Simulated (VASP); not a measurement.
# BeAl3 (I4/mmm) in VASP: reference runs

Aim: a first look at BeAl3 with PBE, on the cell as given and on a disturbed one, then over a range of volumes.

All numbers are computed with VASP 6.6.1; they aren't measurements. Logs are shortened: lines on timing, memory, paths and dates and some standing lists are left out, and cuts for length are marked.

## Step 1: The structure

Symmetry: I4/mmm, No. 139, tetragonal system. Conventional cell: a = 3.884 Å, b = 3.884 Å, c = 7.704 Å, α = 90.00°, β = 90.00°, γ = 90.00°. Al (site symmetry 4/mmm) is surrounded by 8 Al at 2.74 Å and 4 Be at 2.75 Å. Al (site symmetry -4m2) has 8 Al at 2.74 to 2.75 Å and 4 Be at 2.74 Å as nearest neighbours. Around Be (site symmetry 4/mmm) lie 12 Al at 2.74 to 2.75 Å.

The cell comes from a database or a generator and needn't be the stable form of this composition.

## Step 2: Single point, PBE

Input file INCAR:

```
SYSTEM = BeAl3
PREC     = Accurate       ! precision mode
ENCUT    = 520            ! plane-wave cutoff, eV
EDIFF    = 1E-7           ! SCF threshold, eV
ISMEAR   = -1             ! smearing method
SIGMA    = 0.05           ! smearing width, eV
LREAL    = .False.        ! projectors in reciprocal space
LASPH    = .True.         ! aspherical terms in the spheres
NELM     = 80             ! most SCF steps
ALGO     = Normal         ! electronic algorithm
ISIF     = 2              ! what is computed and relaxed
LWAVE    = .False.        ! write WAVECAR
LCHARG   = .True.         ! write CHGCAR
GGA      = PE             ! functional
LELF     = .True.         ! ELF
LVHAR    = .True.       
NBANDS   = 14             ! bands
```

Input file KPOINTS:

```
Automatic mesh
0
Gamma
  10 10 10
  0 0 0
```

Input file POSCAR:

```
BeAl3
1.0
   -1.9421910000      1.9421910000      3.8518930000
    1.9421910000     -1.9421910000      3.8518930000
    1.9421910000      1.9421910000     -3.8518930000
Al Be
3 1
Direct
    0.5000000000      0.5000000000      0.0000000000
    0.2500000000      0.7500000000      0.5000000000
    0.7500000000      0.2500000000      0.5000000000
    0.0000000000      0.0000000000      0.0000000000
```

Potentials or basis: VASP PAW PBE potentials, release 64 (Al, Be).

Started as:

```sh
$ cat potpaw_PBE.64/Al/POTCAR potpaw_PBE.64/Be/POTCAR > POTCAR
$ mpirun -np 1 vasp_std > vasp.out
```

OUTCAR:

```text
SYSTEM = BeAl3
   PREC = Accurate
   ENCUT = 520
   EDIFF = 1E-7
   ISMEAR = -1
   LREAL = .False.
   LASPH = .True.
   NELM = 80
   ISIF = 2
   GGA = PE

 ion  position               nearest neighbor table
   1  0.500  0.500  0.000-   2 2.74   3 2.74   2 2.74   3 2.74   2 2.74   3 2.74   2 2.74   3 2.74
                             4 2.75   4 2.75   4 2.75   4 2.75
   2  0.250  0.750  0.500-   4 2.74   1 2.74   1 2.74   4 2.74   1 2.74   4 2.74   4 2.74   1 2.74
                             3 2.75   3 2.75   3 2.75   3 2.75
   3  0.750  0.250  0.500-   1 2.74   4 2.74   1 2.74   4 2.74   1 2.74   4 2.74   1 2.74   4 2.74
                             2 2.75   2 2.75   2 2.75   2 2.75
   4  0.000  0.000  0.000-   3 2.74   2 2.74   2 2.74   3 2.74   2 2.74   3 2.74   3 2.74   2 2.74
                             1 2.75   1 2.75   1 2.75   1 2.75

  LATTYP: Found a body centered tetragonal cell.
 ALAT       =     3.8843820000
 C/A-ratio  =     1.9832719851

  Lattice vectors:

 A1 = (  -1.9421910000,   1.9421910000,   3.8518930000)
 A2 = (   1.9421910000,  -1.9421910000,   3.8518930000)
 A3 = (   1.9421910000,   1.9421910000,  -3.8518930000)

Analysis of symmetry for initial positions (statically):
=====================================================================
 Subroutine PRICEL returns:
 Original cell was already a primitive cell.

 Routine SETGRP: Setting up the symmetry group for a
 body centered tetragonal supercell.

 Subroutine GETGRP returns: Found 16 space group operations
 (whereof 16 operations were pure point group operations)
 out of a pool of 16 trial point group operations.

The static configuration has the point symmetry D_4h.

Analysis of symmetry for dynamics (positions and initial velocities):
=====================================================================
 Subroutine PRICEL returns:
 Original cell was already a primitive cell.

 Routine SETGRP: Setting up the symmetry group for a
 body centered tetragonal supercell.

 Subroutine GETGRP returns: Found 16 space group operations
 (whereof 16 operations were pure point group operations)
 out of a pool of 16 trial point group operations.

The dynamic configuration has the point symmetry D_4h.

 Subroutine INISYM returns: Found 16 space group operations
 (whereof 16 operations are pure point group operations),
 and found     1 'primitive' translations

----------------------------------------------------------------------------------------

                                     Primitive cell

  volume of cell :      58.1190

  direct lattice vectors                    reciprocal lattice vectors
    -1.942191000  1.942191000  3.851893000     0.000000000  0.257441209  0.129806306
     1.942191000 -1.942191000  3.851893000     0.257441209  0.000000000  0.129806306
     1.942191000  1.942191000 -3.851893000     0.257441209  0.257441209  0.000000000

  length of vectors
     4.730886962  4.730886962  4.730886962     0.288315198  0.288315198  0.364076850

  position of ions in fractional coordinates (direct lattice)
     0.500000000  0.500000000  0.000000000
     0.250000000  0.750000000  0.500000000
     0.750000000  0.250000000  0.500000000
     0.000000000  0.000000000  0.000000000

  ion indices of the primitive-cell ions
   primitive index   ion index
                 1           1
                 2           2
                 3           3
                 4           4

----------------------------------------------------------------------------------------

 KPOINTS: Automatic mesh

Automatic generation of k-mesh.
 Grid dimensions read from file:
 generate k-points for:   10   10   10

 Generating k-lattice:

  Cartesian coordinates                     Fractional coordinates (reciprocal lattice)
     0.000000000  0.025744121  0.012980631     0.100000000 -0.000000000  0.000000000
     0.025744121  0.000000000  0.012980631    -0.000000000  0.100000000  0.000000000
     0.025744121  0.025744121  0.000000000     0.000000000  0.000000000  0.100000000

  Length of vectors
     0.028831520  0.028831520  0.036407685

  Shift w.r.t. Gamma in fractional coordinates (k-lattice)
     0.000000000  0.000000000  0.000000000

 Subroutine IBZKPT returns following result:
 ===========================================

 Found    102 irreducible k-points:

 Following reciprocal coordinates:
            Coordinates               Weight
  0.000000  0.000000  0.000000      1.000000
  0.100000 -0.000000  0.000000      8.000000
  0.200000 -0.000000  0.000000      8.000000
  0.300000 -0.000000  0.000000      8.000000
  0.400000 -0.000000  0.000000      8.000000
  0.500000 -0.000000  0.000000      4.000000
[... 16 lines left out ...]
  0.300000  0.300000  0.000000      8.000000
  0.400000  0.300000  0.000000     16.000000
 [... further k-points ...]
   k-points           NKPTS =    102   k-points in BZ     NKDIM =    102   number of bands    NBANDS=     14
   number of dos      NEDOS =    301   number of ions     NIONS =      4
   total plane-waves  NPLWV =  46656
   dimension x,y,z NGX =    36 NGY =   36 NGZ =   36
   dimension x,y,z NGXF=    72 NGYF=   72 NGZF=   72
   ions per type =               3   1
   NGX,Y,Z   is equivalent  to a cutoff of  12.65, 12.65, 12.65 a.u.
   NGXF,Y,Z  is equivalent  to a cutoff of  25.30, 25.30, 25.30 a.u.
 SYSTEM =  BeAl3
   PREC   = accura    normal or accurate (medium, high low for compatibility)
   ISTART =      0    job   : 0-new  1-cont  2-samecut
   ICHARG =      2    charge: 1-file 2-atom 10-const
   ISPIN  =      1    spin polarized calculation?
   LNONCOLLINEAR =      F non collinear calculations
   LSORBIT =      F    spin-orbit coupling
   LASPH  =      T    aspherical Exc in radial PAW
   ENCUT  =  520.0 eV  38.22 Ry    6.18 a.u.   8.80  8.80  8.80*2*pi/ulx,y,z
   NELM   =     80;   NELMIN=  2; NELMDL= -5     # of ELM steps
   EDIFF  = 0.1E-06   stopping-criterion for ELM
   LREAL  =      F    real-space projection
   EDIFFG = 0.1E-05   stopping-criterion for IOM
   NSW    =      0    number of steps for IOM
   IBRION =     -1    ionic relax: 0-MD 1-quasi-New 2-CG
   NFREE  =      0    steps in history (QN), initial steepest desc. (CG)
   ISIF   =      2    stress and relaxation
   ISYM   =      2    0-nonsym 1-usesym 2-fastsym
   POTIM  = 0.5000    time-step for ionic-motion
   TEBEG  =    0.0;   TEEND  =   0.0 temperature during run
   PSTRESS=    0.0 pullay stress
   NELECT =      11.0000    total number of electrons
   NUPDOWN=      -1.0000    fix difference up-down
   EMIN   =  10.00;   EMAX   =-10.00  energy-range for DOS
   EFERMI =   0.00;   METHOD = LEGACY
   ISMEAR =    -1;   SIGMA  =   0.05  broadening in eV -4-tet -1-fermi 0-gaus
   EFERMI_NEDOS =   21; number of points for ismear=-14 and -15
   IALGO  =     38    algorithm
   IMIX   =      4    mixing-type and parameters
     AMIX     =   0.40;   BMIX     =  1.00
     AMIX_MAG =   1.60;   BMIX_MAG =  1.00
  volume/ion in A,a.u.               =      14.53        98.05
  Fermi-wavevector in a.u.,A,eV,Ry     =   0.939939  1.776227 12.020549  0.883485
  Thomas-Fermi vector in A             =   2.067301
   LORBIT       =      0    0 simple, 1 ext, 2 COOP (PROOUT), +10 PAW based schemes
   GGA     = PE    functional components
   LHFCALC =     F    Hartree Fock is set to
   AEXX    =    0.0000 exact exchange contribution
   IVDW    =     0    specifies the selected vdW correction
   LEPSILON=     F    determine dielectric tensor
   LRPA    =     F    only Hartree local field effects (RPA)
 non-spin polarized calculation
  energy-cutoff  :      520.00
  volume of cell :       58.12
 maximum number of plane-waves:      1578
   NGX = 17   NGY = 17   NGZ = 17

 number of electron      11.0000000 magnetization

 Free energy of the ion-electron system (eV)
  ---------------------------------------------------
  ext. energy  EPLUGINS =         0.00000000
  ---------------------------------------------------
  free energy    TOTEN  =       -14.38222392 eV

  energy without entropy =      -14.37265806  energy(sigma->0) =      -14.37744099

 E-fermi :   7.6866     XC(G=0): -10.2208

 val. band max:        7.6800535131   @ k =  -0.1000   0.2000   0.1000
 cond. band min:       7.6973463156   @ k =  -0.3000   0.4000   0.1000
 fundamental gap:      0.0172928025
 Fermi energy:         7.6865817066

 k-point     1 :       0.0000    0.0000    0.0000
  band No.  band energies     occupation
      1      -3.3985      2.00000
      2       5.1360      2.00000
      3       7.1593      1.99995
      4       7.2737      1.99948
      5       7.2737      1.99948
      6       7.3492      1.99766
      7       7.3492      1.99766
      8       7.9946      0.00421
      9       8.8655      0.00000
     10      10.0188      0.00000
     11      10.5675      0.00000
     12      13.9085      0.00000
     13      13.9085      0.00000
     14      14.1653      0.00000

 k-point     2 :       0.1000   -0.0000    0.0000
  band No.  band energies     occupation
      1      -3.2802      2.00000
      2       4.8815      2.00000
      3       5.8347      2.00000
      4       6.7043      2.00000
      5       6.9640      2.00000
      6       7.6314      1.50220
      7       7.8838      0.03795
      8       8.6726      0.00000
      9       9.4309      0.00000
     10      10.7539      0.00000
     11      11.2520      0.00000
     12      12.3572      0.00000
     13      13.5183      0.00000
     14      15.8977      0.00000

 k-point     3 :       0.2000   -0.0000    0.0000
  band No.  band energies     occupation
      1      -2.9261      2.00000
      2       3.9764      2.00000
      3       4.5288      2.00000
      4       5.8232      2.00000
      5       6.8445      2.00000
      6       8.6499      0.00000
      7       8.6766      0.00000
      8       8.8568      0.00000
      9      10.4221      0.00000
     10      10.9001      0.00000
     11      11.8658      0.00000
     12      12.6756      0.00000
     13      13.4139      0.00000
     14      17.4851      0.00000
[... 324 lines left out ...]
 k-point    23 :       0.3000    0.3000    0.0000
  band No.  band energies     occupation
      1      -0.8693      2.00000
      2       2.2967      2.00000
      3       2.3654      2.00000
      4       3.0790      2.00000
      5       6.5489      2.00000
      6       7.9275      0.01601
      7       7.9847      0.00513
      8      10.1635      0.00000
      9      13.1675      0.00000
     10      13.5994      0.00000
     11      14.0884      0.00000
     12      15.0386      0.00000
     13      15.2863      0.00000
     14      16.4191      0.00000

 k-point    24 :       0.4000    0.3000    0.0000
  band No.  band energies     occupation
      1       0.0488      2.00000
      2       1.0593      2.00000
      3       2.7166      2.00000
      4       3.1279      2.00000
      5       5.7186      2.00000
      6       7.5248      1.92425
      7       8.4333      0.00000
      8       9.2843      0.00000
      9      13.0342      0.00000
     10      14.0425      0.00000
     11      14.6439      0.00000
     12      15.5563      0.00000
     13      15.9807      0.00000
     14      16.4348      0.00000

 [... further k-points ...]

------------------------ aborting loop because EDIFF is reached ----------------------------------------

  FORCE on cell =-STRESS in cart. coord.  units (eV):
  Direction    XX          YY          ZZ          XY          YZ          ZX
  --------------------------------------------------------------------------------------
  -------------------------------------------------------------------------------------
  Total        0.1279468      0.1279468      0.4576596      0.0000000     -0.0000000      0.0000000
  in kB        3.5271336      3.5271336     12.6163887      0.0000000     -0.0000000      0.0000000
  external PRESSURE =       6.5568853 kB  Pullay stress =       0.0000000 kB

 VOLUME and BASIS-vectors are now :
 -----------------------------------------------------------------------------
  energy-cutoff  :      520.00
  volume of cell :       58.12
      direct lattice vectors                 reciprocal lattice vectors
    -1.942191000  1.942191000  3.851893000     0.000000000  0.257441209  0.129806306
     1.942191000 -1.942191000  3.851893000     0.257441209  0.000000000  0.129806306
     1.942191000  1.942191000 -3.851893000     0.257441209  0.257441209  0.000000000

 POSITION                                       TOTAL-FORCE (eV/Angst)
 -----------------------------------------------------------------------------------
      0.00000      0.00000      3.85189        -0.000000      0.000000     -0.000000
      1.94219      0.00000      1.92595        -0.000000     -0.000000      0.000000
      0.00000      1.94219      1.92595         0.000000     -0.000000     -0.000000
      0.00000      0.00000      0.00000        -0.000000      0.000000     -0.000000
 -----------------------------------------------------------------------------------
    total drift:                               -0.000000     -0.000000     -0.000000

  FREE ENERGIE OF THE ION-ELECTRON SYSTEM (eV)
  ---------------------------------------------------
  free  energy   TOTEN  =       -14.3822239220 eV

  energy  without entropy=      -14.3726580596  energy(sigma->0) =      -14.37744099
```

Run time: 53 s. Hardware: 1 thread of Intel Xeon 6975P-C (Granite Rapids), shared host; peak memory 0.23 GiB.

What came out:

```yaml
Free_energy: -14.3822 eV
Pressure: 0.7 GPa
Band_gap_on_the_k_mesh: none (metal or under the smearing width)
```

(Continued in part 2 of 2.)
